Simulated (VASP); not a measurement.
# A VASP study of TaS2 (AM05): structure first, properties next

What structure does TaS2 take at this level, and what are its properties? The steps: relaxing cell and atoms (AM05), second relaxation, single point with fields (AM05), band structure (AM05), total and projected DOS (AM05), vibrations at Γ (AM05), core-level energies (AM05) and band structure (AM05), changed input. The start is a computed cell from the Materials Project.

Calculated with VASP 6.6.1; AM05; plane waves and PAW (Ta_pv, S).

## 1. The starting structure

Before any relaxation, the start is as follows. Symmetry: R3m, No. 160, trigonal system. The conventional cell has a = 3.338 Å, b = 3.338 Å, c = 18.985 Å, α = 90.00°, β = 90.00°, γ = 120.00°. Ta has 6 S at 2.47 Å nearest. S has 3 Ta at 2.47 Å nearest. S has 3 Ta at 2.47 Å nearest. Farther neighbours and most contacts between anions are not listed.

## 2. Relaxing cell and atoms (AM05)

Properties are meant for the cell that this level of theory prefers, so cell and atoms are relaxed first (ISIF = 3) until forces and stress are small; EDIFFG sets the threshold. AM05 is built from the electron gas and the surface model, and does well on lattice constants.

INCAR reads:

```
SYSTEM = TaS2
PREC = Accurate
ENCUT = 400
EDIFF = 1E-06
NELM = 100
ISMEAR = 0
SIGMA = 0.05
LREAL = .FALSE.
ALGO = Normal
GGA = AM
NBANDS = 17
LASPH = .TRUE.
LORBIT = 11
LWAVE = .FALSE.
LCHARG = .FALSE.
KPAR = 2
IBRION = 2
NSW = 60
ISIF = 3
EDIFFG = -0.01
```

POSCAR reads:

```
TaS2
1.0
   -3.3376260316      0.0000000000      0.0000000000
    1.6688130158     -2.8904689317      0.0000000000
    1.6688130158      0.9634896439      6.3284135830
Ta S
1 2
Direct
    0.6665020200      0.8332510100      0.4997530300
    0.8363898400      0.4181949200      0.2545847600
    0.1631081400      0.5815540700      0.7446622100
```

KPOINTS reads:

```
Automatic mesh
0
Gamma
10 10 10
0 0 0
```

PAW data sets: Ta_pv and S (PBE family, release 64).

Launch:

```bash
$ mpirun -np 2 vasp_std
```

Log:

```text
[banner, memory and clock lines left out]
running    2 mpi-ranks, on    1 nodes
 distrk:  each k-point on    1 cores,    2 groups
 distr:  one band on    1 cores,    1 groups

 POSCAR found type information on POSCAR TaS
 POSCAR found :  2 types and       3 ions
|                                                                             |
|               ----> ADVICE to this user running VASP <----                  |
|                                                                             |
|     You enforced a specific xc type in the INCAR file but a different       |
|     [... a line on the potential file left out ...]
|     I HOPE YOU KNOW WHAT YOU ARE DOING!                                     |
|                                                                             |

 LDA part: xc-table for (Slater+PW92), standard interpolation
 POSCAR, INCAR and KPOINTS ok, starting setup
 FFT: planning ... GRIDC
 FFT: planning ... GRID_SOFT
 FFT: planning ... GRID
 WAVECAR not read
 entering main loop
       N       E                     dE             d eps       ncg     rms          rms(c)
DAV:   1     0.129939445556E+03    0.12994E+03   -0.10427E+04  3952   0.100E+03
DAV:   2    -0.197540034461E+02   -0.14969E+03   -0.14737E+03  5131   0.267E+02
DAV:   3    -0.252825671827E+02   -0.55286E+01   -0.54988E+01  5189   0.515E+01
DAV:   4    -0.253468214520E+02   -0.64254E-01   -0.64214E-01  5191   0.599E+00
DAV:   5    -0.253480680156E+02   -0.12466E-02   -0.12464E-02  5069   0.794E-01    0.193E+01
DAV:   6    -0.240381987669E+02    0.13099E+01   -0.57429E+00  4687   0.146E+01    0.972E+00
DAV:   7    -0.239167883513E+02    0.12141E+00   -0.73557E-01  4435   0.493E+00    0.404E+00
DAV:   8    -0.239027951058E+02    0.13993E-01   -0.14252E-01  5083   0.242E+00    0.933E-01
DAV:   9    -0.239005060856E+02    0.22890E-02   -0.74158E-03  4799   0.618E-01    0.427E-01
DAV:  10    -0.239004104271E+02    0.95659E-04   -0.34137E-03  4725   0.362E-01    0.861E-02
DAV:  11    -0.239004612826E+02   -0.50856E-04   -0.24134E-04  4277   0.992E-02    0.353E-02
DAV:  12    -0.239005084371E+02   -0.47154E-04   -0.64903E-05  4492   0.556E-02    0.129E-02
DAV:  13    -0.239005122852E+02   -0.38481E-05   -0.17697E-05  4745   0.283E-02    0.439E-03
DAV:  14    -0.239005136458E+02   -0.13606E-05   -0.29540E-06  4251   0.106E-02    0.360E-03
DAV:  15    -0.239005137280E+02   -0.82212E-07   -0.20584E-07  2407   0.304E-03
   1 F= -.23900514E+02 E0= -.23898658E+02  d E =-.239005E+02
 curvature:   0.00 expect dE= 0.000E+00 dE for cont linesearch  0.000E+00
 trial: gam= 0.00000 g(F)=  0.220E-02 g(S)=  0.646E-01 ort = 0.000E+00 (trialstep = 0.100E+01)
 search vector abs. value=  0.668E-01
 bond charge predicted
       N       E                     dE             d eps       ncg     rms          rms(c)
DAV:   1    -0.241324509619E+02   -0.23194E+00   -0.84816E+00  4297   0.262E+01    0.501E+00
DAV:   2    -0.239488501989E+02    0.18360E+00   -0.36584E-01  4054   0.491E+00    0.199E+00
DAV:   3    -0.238926218066E+02    0.56228E-01   -0.15675E-01  4336   0.295E+00    0.516E-01
DAV:   4    -0.238924771582E+02    0.14465E-03   -0.40373E-03  5085   0.501E-01    0.318E-01
DAV:   5    -0.238922917256E+02    0.18543E-03   -0.14590E-03  4502   0.268E-01    0.129E-01
DAV:   6    -0.238922942118E+02   -0.24862E-05   -0.16942E-04  5061   0.887E-02    0.494E-02
DAV:   7    -0.238922946072E+02   -0.39543E-06   -0.16474E-05  4801   0.259E-02    0.144E-02
DAV:   8    -0.238922930142E+02    0.15931E-05   -0.25535E-06  3173   0.891E-03    0.406E-03
DAV:   9    -0.238922926722E+02    0.34202E-06   -0.57392E-07  2027   0.446E-03
   2 F= -.23892293E+02 E0= -.23890177E+02  d E =0.822106E-02
[... from here on, the cycles between the ionic steps are left out ...]
   3 F= -.23915899E+02 E0= -.23913981E+02  d E =-.153857E-01
   4 F= -.23918764E+02 E0= -.23916513E+02  d E =-.286409E-02
   5 F= -.23919244E+02 E0= -.23917099E+02  d E =-.334482E-02
   6 F= -.23919243E+02 E0= -.23917103E+02  d E =-.334392E-02
   7 F= -.23919388E+02 E0= -.23917245E+02  d E =-.144286E-03
   8 F= -.23919782E+02 E0= -.23917629E+02  d E =-.538368E-03
   9 F= -.23920399E+02 E0= -.23918230E+02  d E =-.115520E-02
  10 F= -.23920961E+02 E0= -.23918769E+02  d E =-.171752E-02
  11 F= -.23920990E+02 E0= -.23918798E+02  d E =-.290329E-04
  12 F= -.23921073E+02 E0= -.23918879E+02  d E =-.111781E-03
  13 F= -.23921234E+02 E0= -.23919038E+02  d E =-.272968E-03
  14 F= -.23921536E+02 E0= -.23919336E+02  d E =-.574712E-03
  15 F= -.23922060E+02 E0= -.23919853E+02  d E =-.109951E-02
  16 F= -.23922827E+02 E0= -.23920608E+02  d E =-.186618E-02
  17 F= -.23923420E+02 E0= -.23921191E+02  d E =-.245929E-02
  18 F= -.23923758E+02 E0= -.23921549E+02  d E =-.338248E-03
  19 F= -.23924387E+02 E0= -.23922245E+02  d E =-.966532E-03
  20 F= -.23924452E+02 E0= -.23922336E+02  d E =-.103149E-02
  21 F= -.23924427E+02 E0= -.23922337E+02  d E =-.100640E-02
  22 F= -.23924447E+02 E0= -.23922345E+02  d E =-.102712E-02
  23 F= -.23924453E+02 E0= -.23922343E+02  d E =-.103240E-02
  24 F= -.23924453E+02 E0= -.23922339E+02  d E =-.103232E-02
  25 F= -.23924513E+02 E0= -.23922399E+02  d E =-.603897E-04
  26 F= -.23924555E+02 E0= -.23922437E+02  d E =-.102161E-03
  27 F= -.23924564E+02 E0= -.23922446E+02  d E =-.111084E-03
  28 F= -.23924563E+02 E0= -.23922448E+02  d E =-.110298E-03
  29 F= -.23924566E+02 E0= -.23922451E+02  d E =-.113949E-03
  30 F= -.23924568E+02 E0= -.23922453E+02  d E =-.115862E-03
  31 F= -.23924567E+02 E0= -.23922451E+02  d E =-.114424E-03
  32 F= -.23924586E+02 E0= -.23922457E+02  d E =-.191728E-04
  33 F= -.23924586E+02 E0= -.23922457E+02  d E =-.194541E-04
 curvature: -15.31 expect dE=-0.120E-02 dE for cont linesearch -0.610E-05
 ZBRENT: accuracy reached
 trial: gam= 0.00000 g(F)=  0.747E-04 g(S)=  0.386E-05 ort = 0.498E-04 (trialstep = 0.554E+00)
 search vector abs. value=  0.786E-04
 bond charge predicted
       N       E                     dE             d eps       ncg     rms          rms(c)
DAV:   1    -0.239245926187E+02   -0.61066E-05   -0.27713E-03  4006   0.461E-01    0.328E-02
DAV:   2    -0.239246113685E+02   -0.18750E-04   -0.27700E-04  4110   0.129E-01    0.157E-02
DAV:   3    -0.239246106350E+02    0.73346E-06   -0.67916E-06  5324   0.218E-02
  34 F= -.23924611E+02 E0= -.23922485E+02  d E =-.242562E-04
 trial-energy change:   -0.000024  1 .order   -0.000025   -0.000044   -0.000006
 step:   0.6347(harm=  0.6347)  dis= 0.00094  next Energy=   -23.924611 (dE=-0.249E-04)
 reached required accuracy - stopping structural energy minimisation
```

Elapsed: 5 min, on 2 MPI ranks of Intel Xeon 6975P-C (Granite Rapids), shared host; peak memory 0.45 GiB.

Lines that name or quote the potential files are left out of all logs, and their timing lines are given in words.

From OUTCAR (step 2):

```text
ion  position               nearest neighbor table
   1  0.667  0.833  0.500-   3 2.47   3 2.47   3 2.47   2 2.47   2 2.47   2 2.47
   2  0.836  0.418  0.255-   1 2.47   1 2.47   1 2.47
   3  0.163  0.582  0.745-   1 2.47   1 2.47   1 2.47

  LATTYP: Found a trigonal (rhomboedric) cell.
 ALAT       =     6.6152904436
 COS(alpha) =     0.8727237066

 Subroutine GETGRP returns: Found  6 space group operations
 (whereof  6 operations were pure point group operations)

The static configuration has the point symmetry C_3v.

 Found    116 irreducible k-points:

   k-points           NKPTS =    116   k-points in BZ     NKDIM =    116   number of bands    NBANDS=     17

   dimension x,y,z NGX =    24 NGY =   24 NGZ =   48
   dimension x,y,z NGXF=    48 NGYF=   48 NGZF=   96

   ENCUT  =  400.0 eV  29.40 Ry    5.42 a.u.   5.44  5.44 10.79*2*pi/ulx,y,z

   NELECT =      23.0000    total number of electrons

 k-points in reciprocal lattice and weights: Automatic mesh
   0.00000000  0.00000000  0.00000000       0.001
   0.10000000 -0.00000000 -0.00000000       0.006
   0.20000000 -0.00000000 -0.00000000       0.006
   0.30000000  0.00000000 -0.00000000       0.006
   0.40000000 -0.00000000 -0.00000000       0.006
   0.50000000  0.00000000 -0.00000000       0.003
   0.00000000  0.10000000 -0.00000000       0.006
   0.10000000  0.10000000 -0.00000000       0.012
   0.20000000  0.10000000 -0.00000000       0.012
[...]
0.10000000  0.10000000  0.40000000       0.006
   0.00000000  0.00000000  0.50000000       0.001

 average (electrostatic) potential at core
       1 -38.8930       2 -87.5797       3 -87.5806

 E-fermi :   3.4075

 k-point     1 :       0.0000    0.0000    0.0000
  band No.  band energies     occupation
    ...
      7       1.0131      2.00000
      8       1.0131      2.00000
      9       2.1905      2.00000
     10       2.1905      2.00000
     11       2.3754      2.00000
     12       4.1518      0.00000
     13       6.7931      0.00000
     14       6.7931      0.00000
     15       6.9275      0.00000
     16       6.9275      0.00000
    ...

 k-point     2 :       0.1000   -0.0000   -0.0000
  band No.  band energies     occupation
    ...
      7       0.5826      2.00000
      8       1.1458      2.00000
      9       1.5326      2.00000
     10       1.9584      2.00000
     11       2.6320      2.00000
     12       4.1132      0.00000
     13       6.5805      0.00000
     14       6.7872      0.00000
     15       6.8242      0.00000
     16       7.1051      0.00000
    ...

 k-point     3 :       0.2000   -0.0000   -0.0000
  band No.  band energies     occupation
    ...
      7      -0.2988      2.00000
      8       0.6502      2.00000
      9       1.4582      2.00000
     10       1.4892      2.00000
     11       2.4508      2.00000
     12       3.7372      0.00000
     13       6.3392      0.00000
     14       6.6655      0.00000
     15       7.0862      0.00000
     16       7.7815      0.00000
    ...

  Total       -0.0038220     -0.0038220     -0.0132605      0.0000000      0.0000000      0.0000000
  in kB       -0.0938520     -0.0938520     -0.3256238      0.0000000      0.0000000      0.0000000
  external PRESSURE =      -0.1711093 kB  Pullay stress =       0.0000000 kB

  energy-cutoff  :      400.00
  volume of cell :       65.25
      direct lattice vectors                 reciprocal lattice vectors
    -3.294714819 -0.000000000 -0.000000000    -0.303516406 -0.175235279  0.096055071
     1.647357409 -2.853306731  0.000000000    -0.000000000 -0.350470557  0.048027536
     1.647357409  0.951102244  6.940462987    -0.000000000  0.000000000  0.144082607

 POSITION                                       TOTAL-FORCE (eV/Angst)
 -----------------------------------------------------------------------------------
     -0.00000     -1.90220      3.46793         0.000000      0.000000      0.002929
     -1.64736     -0.95110      1.91145         0.000000     -0.000000     -0.001568
      1.64736     -0.95110      5.02437        -0.000000     -0.000000     -0.001360
 -----------------------------------------------------------------------------------
    total drift:                                0.000001      0.000001      0.000312

  FREE ENERGIE OF THE ION-ELECTRON SYSTEM (eV)
  ---------------------------------------------------
  free  energy   TOTEN  =       -23.9246106350 eV

  energy  without entropy=      -23.9203600543  energy(sigma->0) =      -23.92248534

 reached required accuracy - stopping structural energy minimisation

 total charge
# of ion       s       p       d       tot
------------------------------------------
    1        0.303   6.228   2.332   8.864
    2        1.344   2.371   0.000   3.715
    3        1.344   2.371   0.000   3.715
--------------------------------------------------
tot          2.992  10.971   2.332  16.294

[... 3 further parts left out ...]
```

This run has no spin polarisation. Its electron count is odd, so without a moment it is a metal by construction. The bonds form layers, held to each other by dispersion, which AM05 lacks, so the spacing between them is unreliable. The PAW data sets were made with PBE, which is usual practice but a small mismatch for other functionals. The run keeps the 6 symmetry operations of its start, so it cannot find a distortion of lower symmetry.

The steps of the relaxation (22 of 34):

| step | energy less that of the first step (eV) | largest force (eV/Å) | pressure (GPa) | volume (Å³) |
| --- | --- | --- | --- | --- |
| 1 | 0.0000 | 0.1514 | -2.69 | 61.05 |
| 3 | -0.0154 | 0.1571 | 0.40 | 59.70 |
| 4 | -0.0182 | 0.1146 | -0.09 | 59.67 |
| 6 | -0.0187 | 0.0364 | 0.04 | 59.68 |
| 7 | -0.0189 | 0.0313 | 0.08 | 59.72 |
| 9 | -0.0199 | 0.0182 | 0.39 | 60.06 |
| 10 | -0.0204 | 0.0822 | 0.76 | 60.51 |
| 12 | -0.0206 | 0.0793 | 0.73 | 60.56 |
| 14 | -0.0210 | 0.0640 | 0.65 | 60.78 |
| 15 | -0.0215 | 0.0431 | 0.51 | 61.06 |
| 17 | -0.0229 | 0.1055 | -0.29 | 62.79 |
| 18 | -0.0232 | 0.0825 | -0.24 | 63.12 |
| 20 | -0.0239 | 0.0373 | 0.00 | 64.47 |
| 21 | -0.0239 | 0.0585 | 0.07 | 64.87 |
| 23 | -0.0239 | 0.0421 | 0.00 | 64.57 |
| 25 | -0.0240 | 0.0199 | 0.04 | 64.66 |
| 26 | -0.0240 | 0.0420 | 0.07 | 65.11 |
| 28 | -0.0240 | 0.0154 | 0.04 | 64.85 |
| 29 | -0.0241 | 0.0180 | 0.05 | 64.89 |
| 31 | -0.0241 | 0.0280 | 0.06 | 65.01 |
| 32 | -0.0241 | 0.0305 | -0.03 | 65.25 |
| 34 | -0.0241 | 0.0029 | -0.02 | 65.25 |

| conventional cell, symmetrised | before | after | change |
| --- | --- | --- | --- |
| a (Å) | 3.338 | 3.295 | -1.3 % |
| b (Å) | 3.338 | 3.295 | -1.3 % |
| c (Å) | 18.985 | 20.821 | +9.7 % |
| volume (Å³/atom) | 20.35 | 21.75 | +6.9 % |

The atoms that moved most (Å, as changes of fractional coordinates times the final cell):

| atom | dx | dy | dz | length |
| --- | --- | --- | --- | --- |
| S2 | 0.000 | 0.000 | 0.145 | 0.145 |
| S3 | 0.000 | 0.000 | -0.144 | 0.144 |

Final coordinates:

```
Ta S
1.0
    -3.29471    0.00000    0.00000
     1.64736   -2.85331    0.00000
     1.64736    0.95110    6.94046
Ta S
1 2
Direct
  0.66645 0.83322 0.49967
  0.85027 0.42514 0.27541
  0.14928 0.57464 0.72392
```

This step gave:

* electrons: 23
* bands: 17
* irreducible k-points: 116
* symmetry operations: 6
* free energy (TOTEN): -23.92 eV
* energy at zero smearing: -23.92 eV
* Fermi energy: 3.408 eV
* pressure: -0.01711 GPa
* metallic: yes
* SCF cycles over all ionic steps: 220

It ends with a largest force of 0.003 eV/Å and a pressure of -0.02 GPa.

[end of part 1 of 5]

[Lines on the potential files, build, host, timing and source positions are cut from VASP's logs without a mark.]

[Logs are printed without paths, hosts, clocks, repeated set-up lines and the standing remarks that a program may print on its own settings, such as how far it seeks lower states.]

[Hosts, paths, dates, database ids (printed as entryN), source tags and the programs' standing remarks are cut or masked in the printed files.]

[A measured line is paired with the nearest computed mode of its activity, which favours agreement.]

[In band tables of VASP the shares of atoms and orbitals are scaled to a sum of 1 inside the atoms' spheres.]
